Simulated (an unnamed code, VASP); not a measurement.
# MnS in two plane-wave programs, part 2 of 2

One calculation is typed for both programs; each brings its own data sets and cutoff. How far apart do they land? The start cell is built, not measured: As first built, before any earlier steps moved the atoms (in the runner's words): it takes the MnSe structure with some of its atoms replaced by other elements, volume scaled by an estimate. The cell is taken from a series of VASP runs on this material, whose earlier steps may have relaxed, scaled or displaced it; both programs get it as it stands.

VASP 6.6.1 and the unnamed code.

So far: The starting structure; the unnamed code: relaxation of cell and atoms, r2SCAN, DFT+U.

## Step 3: VASP: relaxation of cell and atoms, r2SCAN, DFT+U

Level of this step: r2SCAN, DFT+U (Mn d 2 eV), spin-polarised from a ferromagnetic start (one magnetic atom a cell); plane waves and PAW (Mn_pv, S) (VASP).

The same cell, functional, mesh and smearing now go to VASP, with its own data sets and cutoff.

Lines of VASP's logs that name or quote its potential files are left out.

INCAR reads:

```
SYSTEM = MnS
PREC = Accurate
ENCUT = 400
EDIFF = 1E-06
NELM = 100
ISMEAR = 0
SIGMA = 0.05
LREAL = .FALSE.
ALGO = Normal
METAGGA = R2SCAN
LASPH = .TRUE.
ISPIN = 2
MAGMOM = 4 0
LDAU = .TRUE.
LDAUTYPE = 2
LDAUL = 2 -1
LDAUU = 2 0
LDAUJ = 0 0
LDAUPRINT = 1
LMAXMIX = 4
LORBIT = 11
LWAVE = .FALSE.
LCHARG = .FALSE.
IBRION = 2
NSW = 60
ISIF = 3
EDIFFG = -0.01
```

POSCAR reads:

```
MnS
1.0
    0.0000000000      2.6248614302      2.6248614302
    2.6248614302      0.0000000000      2.6248614302
    2.6248614302      2.6248614302      0.0000000000
Mn S
1 1
Direct
    0.0000000000      0.0000000000      0.0000000000
    0.5000000000      0.5000000000      0.5000000000
```

KPOINTS reads:

```
Automatic mesh
0
Gamma
7 7 7
0 0 0
```

Potentials, in the order of the species: Mn_pv and S (PBE family, release 64).

Run with:

```sh
mpirun -np 1 vasp_std
```

Numbers of over 12 decimals in the logs are rounded to 6 here.

Log:

```text
[banner, memory and clock lines left out]
running    1 mpi-ranks, on    1 nodes
 distrk:  each k-point on    1 cores,    1 groups
 distr:  one band on    1 cores,    1 groups

 POSCAR found type information on POSCAR MnS
 POSCAR found :  2 types and       2 ions
|                                                                             |
|               ----> ADVICE to this user running VASP <----                  |
|                                                                             |
|     You enforced a specific xc type in the INCAR file but a different       |
|     [... a line on the potential file left out ...]
|     I HOPE YOU KNOW WHAT YOU ARE DOING!                                     |
|                                                                             |

 LDA part: xc-table for (None), standard interpolation
 POSCAR, INCAR and KPOINTS ok, starting setup
 FFT: planning ... GRIDC
 FFT: planning ... GRID_SOFT
 FFT: planning ... GRID
 WAVECAR not read
 entering main loop
       N       E                     dE             d eps       ncg     rms          rms(c)
DAV:   1     0.110281545071E+03    0.11028E+03   -0.96052E+03  1288   0.110E+03
DAV:   2    -0.222239352046E+02   -0.13251E+03   -0.12611E+03  1347   0.310E+02
DAV:   3    -0.276038242536E+02   -0.53799E+01   -0.53594E+01  1424   0.710E+01
DAV:   4    -0.276709711443E+02   -0.67147E-01   -0.67133E-01  1515   0.815E+00
DAV:   5    -0.276723632665E+02   -0.13921E-02   -0.13921E-02  1455   0.117E+00    0.116E+01
DAV:   6    -0.240783049373E+02    0.35941E+01   -0.13187E+01  1235   0.454E+01    0.142E+01
DAV:   7    -0.243656790360E+02   -0.28737E+00   -0.10515E+00  1207   0.976E+00    0.826E+00
DAV:   8    -0.243717362477E+02   -0.60572E-02   -0.12847E-01  1404   0.497E+00    0.468E+00
DAV:   9    -0.243833344025E+02   -0.11598E-01   -0.61991E-02  1271   0.342E+00    0.719E-01
DAV:  10    -0.243856202880E+02   -0.22859E-02   -0.18567E-02  1355   0.191E+00    0.284E-01
DAV:  11    -0.243860472735E+02   -0.42699E-03   -0.11868E-03  1313   0.358E-01    0.142E-01
DAV:  12    -0.243860655535E+02   -0.18280E-04   -0.10250E-04  1465   0.112E-01    0.713E-02
DAV:  13    -0.243860818678E+02   -0.16314E-04   -0.55689E-05  1384   0.819E-02    0.486E-02
DAV:  14    -0.243860873385E+02   -0.54707E-05   -0.11118E-05  1437   0.434E-02    0.167E-02
DAV:  15    -0.243860895308E+02   -0.21923E-05   -0.45574E-06  1305   0.236E-02    0.530E-03
DAV:  16    -0.243860894506E+02    0.80174E-07   -0.20729E-07   670   0.470E-03
   1 F= -.24386089E+02 E0= -.24386089E+02  d E =-.243861E+02  mag=     5.0000
 curvature:   0.00 expect dE= 0.000E+00 dE for cont linesearch  0.000E+00
 trial: gam= 0.00000 g(F)=  0.759E-60 g(S)=  0.181E-04 ort = 0.000E+00 (trialstep = 0.100E+01)
 search vector abs. value=  0.181E-04
 reached required accuracy - stopping structural energy minimisation
```

Hardware: 1 MPI rank of AMD EPYC 7R43 (Zen 3), shared host.

OUTCAR, selected parts (step 3):

```text
ion  position               nearest neighbor table
   1  0.000  0.000  0.000-   2 2.62   2 2.62   2 2.62   2 2.62   2 2.62   2 2.62
   2  0.500  0.500  0.500-   1 2.62   1 2.62   1 2.62   1 2.62   1 2.62   1 2.62

  LATTYP: Found a face centered cubic cell.
 ALAT       =     5.2497228604

 Subroutine GETGRP returns: Found 48 space group operations
 (whereof 48 operations were pure point group operations)

The static configuration has the point symmetry O_h .

 Found     20 irreducible k-points:

   k-points           NKPTS =     20   k-points in BZ     NKDIM =     20   number of bands    NBANDS=     15

   dimension x,y,z NGX =    24 NGY =   24 NGZ =   24
   dimension x,y,z NGXF=    48 NGYF=   48 NGZF=   48

   ENCUT  =  400.0 eV  29.40 Ry    5.42 a.u.   6.05  6.05  6.05*2*pi/ulx,y,z

   NELECT =      19.0000    total number of electrons

 k-points in reciprocal lattice and weights: Automatic mesh
   0.00000000  0.00000000  0.00000000       0.003
   0.14285714  0.00000000  0.00000000       0.023
   0.28571429  0.00000000  0.00000000       0.023
   0.42857143  0.00000000  0.00000000       0.023
   0.14285714  0.14285714  0.00000000       0.017
   0.28571429  0.14285714  0.00000000       0.070
   0.42857143  0.14285714  0.00000000       0.070
  -0.42857143  0.14285714  0.00000000       0.070
  -0.28571429  0.14285714  0.00000000       0.070
[...]
-0.42857143  0.42857143  0.14285714       0.070
  -0.28571429  0.42857143  0.14285714       0.070

atom =   1  type =  1  l = 2

 onsite density matrix

spin component  1

  0.9333 -0.0000 -0.0000  0.0000  0.0000
 -0.0000  0.9333  0.0000 -0.0000 -0.0000
 -0.0000  0.0000  0.9539  0.0000  0.0000
  0.0000 -0.0000  0.0000  0.9333 -0.0000
  0.0000 -0.0000  0.0000 -0.0000  0.9539

spin component  2

  0.0139  0.0000  0.0000  0.0000  0.0000
  0.0000  0.0139  0.0000 -0.0000  0.0000
  0.0000  0.0000  0.0745  0.0000  0.0000
  0.0000 -0.0000  0.0000  0.0139  0.0000
  0.0000  0.0000  0.0000  0.0000  0.0745

 occupancies and eigenvectors

  o =  0.0139  v =  0.0000  0.0000  0.0000  0.0000  0.0000 -0.0012  0.9674  0.0000 -0.2533  0.0000      0.0000  0.0000  0.0000  0.0000  0.0000  0.0000  0.0000  0.0000  0.0000  0.0000
  o =  0.0139  v =  0.0000  0.0000  0.0000  0.0000  0.0000  0.0088 -0.2533  0.0000 -0.9674  0.0000      0.0000  0.0000  0.0000  0.0000  0.0000  0.0000  0.0000  0.0000  0.0000  0.0000
  o =  0.0139  v =  0.0000  0.0000  0.0000  0.0000  0.0000  1.0000  0.0034 -0.0000  0.0082 -0.0000      0.0000  0.0000  0.0000  0.0000  0.0000  0.0000  0.0000  0.0000  0.0000  0.0000
  o =  0.0745  v =  0.0000  0.0000  0.0000  0.0000  0.0000 -0.0000  0.0000 -1.0000 -0.0000  0.0066      0.0000  0.0000  0.0000  0.0000  0.0000  0.0000  0.0000  0.0000  0.0000  0.0000
  o =  0.0745  v =  0.0000  0.0000  0.0000  0.0000  0.0000  0.0000 -0.0000  0.0066  0.0000  1.0000      0.0000  0.0000  0.0000  0.0000  0.0000  0.0000  0.0000  0.0000  0.0000  0.0000
  o =  0.9333  v =  1.0000  0.0000  0.0000  0.0000  0.0000  0.0000  0.0000  0.0000  0.0000  0.0000      0.0000  0.0000  0.0000  0.0000  0.0000  0.0000  0.0000  0.0000  0.0000  0.0000
  o =  0.9333  v =  0.0000 -0.0319 -0.0000 -0.9995 -0.0000  0.0000  0.0000  0.0000  0.0000  0.0000      0.0000  0.0000  0.0000  0.0000  0.0000  0.0000  0.0000  0.0000  0.0000  0.0000
  o =  0.9333  v =  0.0000  0.9995 -0.0000 -0.0319  0.0000  0.0000  0.0000  0.0000  0.0000  0.0000      0.0000  0.0000  0.0000  0.0000  0.0000  0.0000  0.0000  0.0000  0.0000  0.0000
  o =  0.9539  v =  0.0000 -0.0000 -0.0117 -0.0000  0.9999  0.0000  0.0000  0.0000  0.0000  0.0000      0.0000  0.0000  0.0000  0.0000  0.0000  0.0000  0.0000  0.0000  0.0000  0.0000
  o =  0.9539  v =  0.0000  0.0000  0.9999 -0.0000  0.0117  0.0000  0.0000  0.0000  0.0000  0.0000      0.0000  0.0000  0.0000  0.0000  0.0000  0.0000  0.0000  0.0000  0.0000  0.0000

 average (electrostatic) potential at core
       1 -74.1574       2 -88.0093

 E-fermi :   6.2522

 spin component 1
 k-point     1 :       0.0000    0.0000    0.0000
  band No.  band energies     occupation
    ...
      8       1.5349      1.00000
      9       1.5349      1.00000
     10       4.4518      1.00000
     11       4.4518      1.00000
     12       4.4518      1.00000
     13       8.3552      0.00000
     14      15.0440      0.00000
     15      15.0440      0.00000

 k-point     2 :       0.1429    0.0000    0.0000
  band No.  band energies     occupation
    ...
      8       1.5960      1.00000
      9       1.5960      1.00000
     10       3.4472      1.00000
     11       4.7946      1.00000
     12       4.7946      1.00000
     13       9.4682      0.00000
     14      13.8472      0.00000
     15      14.8564      0.00000

 k-point     3 :       0.2857    0.0000    0.0000
  band No.  band energies     occupation
    ...
      8       1.7576      1.00000
      9       1.7576      1.00000
     10       2.5986      1.00000
     11       5.4595      1.00000
     12       5.4595      1.00000
     13      10.1554      0.00000
     14      13.3357      0.00000
     15      13.3358      0.00000

 k-point     4 :       0.4286    0.0000    0.0000
  band No.  band energies     occupation
    ...
      8       1.8929      1.00000
      9       1.8929      1.00000
     10       2.4864      1.00000
     11       5.9653      1.00000
     12       5.9653      1.00000
     13       9.6324      0.00000
     14      12.2033      0.00000
     15      12.2034      0.00000

 k-point     5 :       0.1429    0.1429    0.0000
  band No.  band energies     occupation
    ...
      8       1.5116      1.00000
      9       1.5707      1.00000
     10       4.1023      1.00000
     11       4.2914      1.00000
     12       4.2914      1.00000
     13       9.9709      0.00000
     14      13.7130      0.00000
     15      14.1097      0.00000

 k-point     6 :       0.2857    0.1429    0.0000
  band No.  band energies     occupation
    ...
      8       1.6214      1.00000
      9       1.7653      1.00000
     10       2.9648      1.00000
     11       4.4566      1.00000
     12       5.0165      1.00000
     13      10.8452      0.00000
     14      12.3313      0.00000
     15      13.2758      0.00000

  Total        0.0158043      0.0158043      0.0158043     -0.0000000     -0.0000000     -0.0000000
  in kB        0.7000631      0.7000631      0.7000631     -0.0000000     -0.0000000     -0.0000000
  external PRESSURE =       0.7000631 kB  Pullay stress =       0.0000000 kB

  energy-cutoff  :      400.00
  volume of cell :       36.17
      direct lattice vectors                 reciprocal lattice vectors
     0.000000000  2.624861430  2.624861430    -0.190486246  0.190486246  0.190486246
     2.624861430  0.000000000  2.624861430     0.190486246 -0.190486246  0.190486246
     2.624861430  2.624861430  0.000000000     0.190486246  0.190486246 -0.190486246

 POSITION                                       TOTAL-FORCE (eV/Angst)
 -----------------------------------------------------------------------------------
      0.00000      0.00000      0.00000        -0.000000     -0.000000     -0.000000
      2.62486      2.62486      2.62486         0.000000      0.000000      0.000000
 -----------------------------------------------------------------------------------
    total drift:                                0.000000     -0.000000     -0.000000

  FREE ENERGIE OF THE ION-ELECTRON SYSTEM (eV)
  ---------------------------------------------------
  free  energy   TOTEN  =       -24.3860894506 eV

  energy  without entropy=      -24.3860894506  energy(sigma->0) =      -24.38608945

 reached required accuracy - stopping structural energy minimisation

 total charge
# of ion       s       p       d       tot
------------------------------------------
    1        0.215   6.156   4.882  11.252
    2        1.308   2.487   0.000   3.796
--------------------------------------------------
tot          1.523   8.643   4.882  15.048

 magnetization (x)
# of ion       s       p       d       tot
------------------------------------------
    1        0.049   0.035   4.508   4.593
    2        0.025   0.074   0.000   0.099
--------------------------------------------------
tot          0.073   0.109   4.508   4.691

[... 6 further parts left out ...]
```

Experiment finds antiferromagnetic order in this phase (below 150 K, arxiv:1108.4537), so this ferromagnetic run describes another state. The run keeps the 48 symmetry operations of its start, so it cannot find a distortion of lower symmetry.

## Step 4: Comparison

Known differences besides the potentials themselves: U acts on the PAW sphere in VASP and on atomic orbitals in the unnamed code, so only states and trends compare; VASP keeps PBE cores, the unnamed code makes them for the functional; both relaxations stop at a tolerance, which leaves soft axes loose, and VASP keeps its plane-wave basis; the data sets hold 21 valence electrons in the unnamed code (default PAW (the set named soft_2) files) and 19 in VASP; the cutoff is 500 eV in the unnamed code and 400 eV in VASP; the unnamed code adds a Pulay correction to the stress that steers its cell, VASP none; site moments are counted in spheres of each program's own size. Total energies have different zeros and are not compared.

Both answers:

| quantity | unnamed code | VASP | difference |
| --- | --- | --- | --- |
| volume (Å³) | 36.47 | 36.17 | +0.83 % |
| edge a after relaxation, in the typed setting (Å) | 3.722 | 3.712 | +0.27 % |
| total moment (μB) | 5.00 | 5.00 | 0.00 |
| moment on Mn1 (μB) | 4.54 | 4.59 | -0.05 |
| moment on S2 (μB) | 0.13 | 0.10 | +0.03 |

The walks stopped with -0.04 GPa left in the unnamed code and 0.07 GPa in VASP; each walk ends within a tolerance, so the volume difference is uncertain by about these residues over the bulk modulus, most in soft cells.

## Step 5: Summary of results

```yaml
difference_in_volume_relaxation_of_cell_and_atoms_r2scan_dft_u: 0.83 %
```

What this shows: The difference in volume is 0.83 % (relaxation of cell and atoms, r2SCAN, DFT+U). How closely two codes agree says nothing of how well the functional describes the real material.

[Lines on the potential files, build, host, timing and source positions are cut from VASP's logs without a mark.]

[Logs are printed without paths, hosts, clocks, repeated set-up lines and the standing remarks that a program may print on its own settings, such as how far it seeks lower states.]

[Hosts, paths, dates, database ids (printed as entryN), source tags and the programs' standing remarks are cut or masked in the printed files.]
